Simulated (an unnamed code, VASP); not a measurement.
**AlCo in two plane-wave programs**

One calculation is typed for both programs; each brings its own data sets. How far apart do they land? The cell is taken from a series of runs on this material, whose earlier steps may have relaxed, scaled, displaced or heated it; both programs get it as it stands.

Method: plane waves, with VASP 6.6.1 beside it; PBEsol, in the unnamed code.

## (1) The structure

Symmetry: P4/mmm, No. 123, tetragonal system. The conventional cell has a = 2.907 Å, b = 2.907 Å, c = 2.764 Å, α = 90.00°, β = 90.00°, γ = 90.00°. Nearest to Al lie 8 Co at 2.48 Å and 2 Al at 2.76 Å. Nearest to Co lie 8 Al at 2.48 Å and 2 Co at 2.76 Å. Farther neighbours are not listed.

Structure file:

```xyz
2
Lattice="2.9069 0.0000 0.0000 0.0000 2.9069 0.0000 0.0000 0.0000 2.7637" Properties=species:S:1:pos:R:3 pbc="T T T"
Al    0.0000    0.0000    0.0000
Co    1.4534    1.4534    1.3818
```

## (2) VASP: zone-centre phonons, PBEsol

Second derivatives magnify differences that forces hide, and they need a tight electronic threshold.

Lines of VASP's logs that name or quote its potential files are left out.

INCAR reads:

```
SYSTEM = AlCo
PREC = Accurate
ENCUT = 600
EDIFF = 1E-08
NELM = 120
ISMEAR = 1
SIGMA = 0.2
LREAL = .FALSE.
ALGO = Normal
GGA = PS
NBANDS = 12
LASPH = .TRUE.
LORBIT = 11
LWAVE = .FALSE.
LCHARG = .FALSE.
ISIF = 2
IBRION = 8
GGA_COMPAT = .FALSE.
KPAR = 2
```

POSCAR reads:

```
AlCo
1.0
    2.9068751965      0.0000000000      0.0000000000
    0.0000000000      2.9068751965      0.0000000000
    0.0000000000      0.0000000000      2.7636579838
Al Co
1 1
Direct
    0.0000000000      0.0000000000      0.0000000000
    0.5000000000      0.5000000000      0.5000000000
```

KPOINTS reads:

```
Automatic mesh
0
Gamma
16 16 16
0 0 0
```

The projector-augmented-wave data sets are Al and Co (PBE family, release 64).

The run is started by

```console
$ mpirun -np 2 vasp_std
```

Numbers of over 12 decimals in the logs are rounded to 6 here.

The program printed:

```text
[banner, memory and clock lines left out]
running    2 mpi-ranks, on    1 nodes
 distrk:  each k-point on    1 cores,    2 groups
 distr:  one band on    1 cores,    1 groups

 POSCAR found type information on POSCAR AlCo
 POSCAR found :  2 types and       2 ions
|                                                                             |
|               ----> ADVICE to this user running VASP <----                  |
|                                                                             |
|     You enforced a specific xc type in the INCAR file but a different       |
|     [... a line on the potential file left out ...]
|     I HOPE YOU KNOW WHAT YOU ARE DOING!                                     |
|                                                                             |

 LDA part: xc-table for (Slater+PW92), standard interpolation
 POSCAR, INCAR and KPOINTS ok, starting setup
 FFT: planning ... GRIDC
 FFT: planning ... GRID_SOFT
 FFT: planning ... GRID
 WAVECAR not read
 entering main loop
       N       E                     dE             d eps       ncg     rms          rms(c)
DAV:   1     0.387877576114E+02    0.38788E+02   -0.58152E+03  9752   0.118E+03
DAV:   2    -0.131944348404E+02   -0.51982E+02   -0.48062E+02 10016   0.190E+02
DAV:   3    -0.149059168965E+02   -0.17115E+01   -0.16955E+01 11768   0.407E+01
DAV:   4    -0.149330676749E+02   -0.27151E-01   -0.27141E-01 11032   0.460E+00
DAV:   5    -0.149339909949E+02   -0.92332E-03   -0.92330E-03 11872   0.935E-01    0.133E+01
DAV:   6    -0.181712577016E+02   -0.32373E+01   -0.71302E+01 10828   0.113E+02    0.188E+01
DAV:   7    -0.130811214381E+02    0.50901E+01   -0.32814E+01 10956   0.723E+01    0.187E+00
DAV:   8    -0.130541473496E+02    0.26974E-01   -0.21870E-01 10516   0.377E+00    0.118E+00
DAV:   9    -0.130400739936E+02    0.14073E-01   -0.22515E-02 12844   0.187E+00    0.327E-01
DAV:  10    -0.130395119722E+02    0.56202E-03   -0.52459E-04 11092   0.179E-01    0.135E-01
DAV:  11    -0.130394912995E+02    0.20673E-04   -0.25961E-05 11968   0.469E-02    0.143E-02
DAV:  12    -0.130394905611E+02    0.73844E-06   -0.19349E-06 12856   0.134E-02    0.537E-03
DAV:  13    -0.130394904180E+02    0.14311E-06   -0.24282E-07 12016   0.368E-03    0.109E-03
DAV:  14    -0.130394904516E+02   -0.33676E-07   -0.85768E-09  7420   0.791E-04    0.318E-04
DAV:  15    -0.130394904580E+02   -0.63250E-08   -0.91580E-10  5628   0.298E-04
   1 F= -.13039490E+02 E0= -.13039023E+02  d E =-.140171E-02
 Linear response reoptimize wavefunctions to high precision
DAV:   1    -0.130394904638E+02   -0.58675E-08   -0.36651E-10  6204   0.223E-04
DAV:   2    -0.130394904638E+02   -0.79581E-11   -0.59775E-11  5368   0.800E-05
 Linear response DOF=           4
 Linear response progress:
  Degree of freedom:   1/  4
       N       E                     dE             d eps       ncg     rms          rms(c)
RMM:   1    -0.625791517403E-02   -0.62579E-02    0.30877E-03 39159   0.644E-01
RMM:   2    -0.594683737053E-02    0.31108E-03   -0.99775E-05 26076   0.235E-01    0.618E-02
RMM:   3    -0.592945722714E-02    0.17380E-04   -0.13269E-04 28253   0.878E-02    0.297E-02
RMM:   4    -0.600825456198E-02   -0.78797E-04   -0.47924E-05 28279   0.507E-02    0.619E-03
RMM:   5    -0.601408632170E-02   -0.58318E-05   -0.29777E-06 28897   0.129E-02    0.225E-03
RMM:   6    -0.601519086893E-02   -0.11045E-05   -0.21105E-07 26417   0.482E-03    0.157E-03
RMM:   7    -0.601531547930E-02   -0.12461E-06   -0.42376E-08 26144   0.269E-03    0.660E-04
RMM:   8    -0.601513185336E-02    0.18363E-06   -0.11657E-08 30697   0.752E-04    0.317E-04
RMM:   9    -0.601552254851E-02   -0.39070E-06   -0.11513E-09 30403   0.197E-04    0.150E-05
RMM:  10    -0.601547735184E-02    0.45197E-07   -0.82620E-11 31269   0.642E-05    0.219E-05
RMM:  11    -0.601549350081E-02   -0.16149E-07   -0.10259E-10 30662   0.224E-05    0.970E-06
RMM:  12    -0.601549530138E-02   -0.18006E-08   -0.80398E-11 31463   0.934E-06    0.280E-06
 first order change of Fermi-energy   0.10507E-03
 force on displaced ion       1 direction 1 :  -6.822   0.000   0.000
 Linear response progress:
  Degree of freedom:   2/  4
       N       E                     dE             d eps       ncg     rms          rms(c)
RMM:   1    -0.532708162484E-02   -0.53271E-02   -0.10380E-04 21385   0.560E-01
RMM:   2    -0.508817671098E-02    0.23890E-03   -0.14057E-04 14714   0.194E-01    0.525E-02
RMM:   3    -0.508866744376E-02   -0.49073E-06   -0.78036E-05 15709   0.681E-02    0.271E-02
RMM:   4    -0.515797141530E-02   -0.69304E-04   -0.31586E-05 15695   0.417E-02    0.544E-03
RMM:   5    -0.516391513931E-02   -0.59437E-05   -0.18330E-06 16114   0.104E-02    0.220E-03
RMM:   6    -0.516537934892E-02   -0.14642E-05    0.76790E-09 15739   0.275E-03    0.751E-04
RMM:   7    -0.516536061921E-02    0.18730E-07   -0.15452E-08 14778   0.143E-03    0.450E-04
RMM:   8    -0.516525888703E-02    0.10173E-06   -0.22632E-09 17109   0.443E-04    0.269E-04
RMM:   9    -0.516553087310E-02   -0.27199E-06   -0.71040E-11 16990   0.127E-04    0.192E-05
RMM:  10    -0.516550459141E-02    0.26282E-07    0.10937E-10 17085   0.482E-05    0.112E-05
RMM:  11    -0.516551492538E-02   -0.10334E-07    0.13745E-12 16988   0.130E-05    0.312E-06
RMM:  12    -0.516551290067E-02    0.20247E-08    0.29142E-11 16909   0.592E-06    0.312E-07
 first order change of Fermi-energy   0.42966E-04
 force on displaced ion       1 direction 3 :  -0.000   0.000  -6.860
 Linear response progress:
  Degree of freedom:   3/  4
       N       E                     dE             d eps       ncg     rms          rms(c)
RMM:   1    -0.168313669017E+00   -0.16831E+00   -0.10670E-01 26277   0.257E+00
RMM:   2    -0.167847611392E+00    0.46606E-03   -0.25414E-03 26162   0.529E-01    0.161E-01
RMM:   3    -0.167816677155E+00    0.30934E-04   -0.17343E-04 27534   0.107E-01    0.960E-02
RMM:   4    -0.168187357034E+00   -0.37068E-03   -0.18868E-04 29198   0.104E-01    0.745E-03
RMM:   5    -0.168156841703E+00    0.30515E-04   -0.50737E-06 29967   0.225E-02    0.504E-03
RMM:   6    -0.168145223879E+00    0.11618E-04   -0.41304E-07 26774   0.762E-03    0.375E-03
RMM:   7    -0.168112924373E+00    0.32300E-04   -0.11404E-07 27290   0.433E-03    0.249E-04
RMM:   8    -0.168110126051E+00    0.27983E-05   -0.13199E-08 31398   0.104E-03    0.865E-05
RMM:   9    -0.168109494014E+00    0.63204E-06   -0.15844E-09 31167   0.264E-04    0.335E-05
RMM:  10    -0.168109614714E+00   -0.12070E-06   -0.58499E-10 31834   0.935E-05    0.126E-05
RMM:  11    -0.168109630432E+00   -0.15718E-07   -0.57724E-10 31761   0.372E-05    0.253E-06
RMM:  12    -0.168109608181E+00    0.22251E-07   -0.56654E-10 32335   0.185E-05    0.132E-06
RMM:  13    -0.168109606505E+00    0.16760E-08   -0.60621E-10 30480   0.142E-05    0.218E-07
 first order change of Fermi-energy   0.13515E-02
 force on displaced ion       2 direction 1 :  -6.828   0.000   0.000
 Linear response progress:
  Degree of freedom:   4/  4
       N       E                     dE             d eps       ncg     rms          rms(c)
RMM:   1    -0.166632815517E+00   -0.16663E+00   -0.10365E-01 14634   0.258E+00
RMM:   2    -0.166632172417E+00    0.64310E-06   -0.26608E-03 14546   0.519E-01    0.166E-01
RMM:   3    -0.166478400485E+00    0.15377E-03   -0.17030E-04 15194   0.112E-01    0.999E-02
RMM:   4    -0.166759912963E+00   -0.28151E-03   -0.26265E-04 15982   0.123E-01    0.874E-03
RMM:   5    -0.166745034662E+00    0.14878E-04   -0.67877E-06 16490   0.277E-02    0.698E-03
RMM:   6    -0.166731725174E+00    0.13309E-04   -0.27004E-07 15536   0.531E-03    0.584E-03
RMM:   7    -0.166679462001E+00    0.52263E-04   -0.60922E-07 15010   0.799E-03    0.901E-04
RMM:   8    -0.166679516359E+00   -0.54358E-07   -0.63137E-08 16979   0.215E-03    0.457E-04
RMM:   9    -0.166683224487E+00   -0.37081E-05   -0.17007E-08 16053   0.112E-03    0.190E-04
RMM:  10    -0.166681260033E+00    0.19645E-05   -0.28411E-09 16704   0.387E-04    0.316E-05
RMM:  11    -0.166681389890E+00   -0.12986E-06   -0.91255E-10 17697   0.831E-05    0.194E-05
RMM:  12    -0.166681558271E+00   -0.16838E-06   -0.90007E-10 17043   0.538E-05    0.524E-06
RMM:  13    -0.166681532755E+00    0.25517E-07   -0.76425E-10 17788   0.243E-05    0.124E-06
RMM:  14    -0.166681525618E+00    0.71369E-08   -0.90276E-10 17111   0.141E-05    0.249E-07
 first order change of Fermi-energy   0.24369E-02
 force on displaced ion       2 direction 3 :  -0.000  -0.000  -6.869
 Linear response finished
```

From OUTCAR (step 2):

```text
ion  position               nearest neighbor table
   1  0.000  0.000  0.000-   2 2.48   2 2.48   2 2.48   2 2.48   2 2.48   2 2.48   2 2.48   2 2.48

  LATTYP: Found a simple tetragonal cell.
 ALAT       =     2.9068751965
 C/A-ratio  =     0.9507315578

 Subroutine GETGRP returns: Found 16 space group operations
 (whereof 16 operations were pure point group operations)

The static configuration has the point symmetry D_4h.

 Found    405 irreducible k-points:

   k-points           NKPTS =    405   k-points in BZ     NKDIM =    405   number of bands    NBANDS=     12

   dimension x,y,z NGX =    24 NGY =   24 NGZ =   24
   dimension x,y,z NGXF=    48 NGYF=   48 NGZF=   48

   ENCUT  =  600.0 eV  44.10 Ry    6.64 a.u.   5.81  5.81  5.52*2*pi/ulx,y,z

   NELECT =      12.0000    total number of electrons

 k-points in reciprocal lattice and weights: Automatic mesh
   0.00000000  0.00000000  0.00000000       0.000
   0.06250000  0.00000000  0.00000000       0.001
   0.12500000  0.00000000  0.00000000       0.001
   0.18750000  0.00000000  0.00000000       0.001
   0.25000000  0.00000000  0.00000000       0.001
   0.31250000  0.00000000  0.00000000       0.001
   0.37500000  0.00000000  0.00000000       0.001
   0.43750000  0.00000000  0.00000000       0.001
   0.50000000  0.00000000  0.00000000       0.000
[...]
0.50000000  0.43750000  0.50000000       0.001
   0.50000000  0.50000000  0.50000000       0.000

 average (electrostatic) potential at core
       1 -69.0978       2 -77.7116

  Total       -1.3947589     -1.3947589      0.0114415      0.0000000      0.0000000      0.0000000
  in kB      -95.6913460    -95.6913460      0.7849781      0.0000000      0.0000000      0.0000000
  external PRESSURE =     -63.5325713 kB  Pullay stress =       0.0000000 kB

  energy-cutoff  :      600.00
  volume of cell :       23.35
      direct lattice vectors                 reciprocal lattice vectors
     2.906875197  0.000000000  0.000000000     0.344012017  0.000000000  0.000000000
     0.000000000  2.906875197  0.000000000     0.000000000  0.344012017  0.000000000
     0.000000000  0.000000000  2.763657984     0.000000000  0.000000000  0.361839275

 POSITION                                       TOTAL-FORCE (eV/Angst)
 -----------------------------------------------------------------------------------
      0.00000      0.00000      0.00000         0.000000      0.000000      0.000000
      1.45344      1.45344      1.38183         0.000000      0.000000      0.000000
 -----------------------------------------------------------------------------------
    total drift:                                0.000000     -0.000000     -0.000000

 Eigenvectors and eigenvalues of the dynamical matrix
 ----------------------------------------------------

   1 f  =    9.519993 THz    59.815882 2PiTHz  317.552795 cm-1    39.371511 meV
             X         Y         Z           dx          dy          dz
      0.000000  0.000000  0.000000     0.000000    0.000000    0.828055
      1.453438  1.453438  1.381829    -0.000000    0.000000   -0.560646

   2 f  =    9.492701 THz    59.644399 2PiTHz  316.642418 cm-1    39.258639 meV
             X         Y         Z           dx          dy          dz
      0.000000  0.000000  0.000000     0.828100    0.000000   -0.000000
      1.453438  1.453438  1.381829    -0.560581   -0.000000    0.000000

   3 f  =    9.492701 THz    59.644399 2PiTHz  316.642418 cm-1    39.258639 meV
             X         Y         Z           dx          dy          dz
      0.000000  0.000000  0.000000    -0.000000   -0.828100    0.000000
      1.453438  1.453438  1.381829     0.000000    0.560581    0.000000

   4 f/i=    0.002090 THz     0.013133 2PiTHz    0.069721 cm-1     0.008644 meV
             X         Y         Z           dx          dy          dz
      0.000000  0.000000  0.000000     0.502873    0.247729   -0.000000
      1.453438  1.453438  1.381829     0.742853    0.365950    0.000000

   5 f/i=    0.002090 THz     0.013133 2PiTHz    0.069721 cm-1     0.008644 meV
             X         Y         Z           dx          dy          dz
      0.000000  0.000000  0.000000     0.247729   -0.502873   -0.000000
      1.453438  1.453438  1.381829     0.365950   -0.742853    0.000000

   6 f/i=    0.002848 THz     0.017895 2PiTHz    0.095003 cm-1     0.011779 meV
             X         Y         Z           dx          dy          dz
      0.000000  0.000000  0.000000    -0.000000    0.000000   -0.560646
      1.453438  1.453438  1.381829     0.000000    0.000000   -0.828055

 ELASTIC MODULI CONTR FROM IONIC RELAXATION (kBar)
 Direction    XX          YY          ZZ          XY          YZ          ZX
 --------------------------------------------------------------------------------
 XX           0.0000      0.0000      0.0000      0.0000      0.0000      0.0000
 YY           0.0000      0.0000      0.0000      0.0000      0.0000      0.0000
 ZZ           0.0000      0.0000      0.0000      0.0000      0.0000      0.0000
 XY           0.0000      0.0000      0.0000      0.0000      0.0000      0.0000
 YZ           0.0000      0.0000      0.0000      0.0000      0.0000      0.0000
 ZX           0.0000      0.0000      0.0000      0.0000      0.0000      0.0000
 --------------------------------------------------------------------------------
```

This run has no spin polarisation, so a moment on Co, if there is one, isn't seen.

(Continued in part 2 of 2.)

[Lines on the potential files, build, host, timing and source positions are cut from VASP's logs without a mark.]

[Logs are printed without paths, hosts, clocks, repeated set-up lines and the standing remarks that a program may print on its own settings, such as how far it seeks lower states.]

[Hosts, paths, dates, database ids (printed as entryN), source tags and the programs' standing remarks are cut or masked in the printed files.]

[VASP runs that did not converge can be left out without a line of their own.]
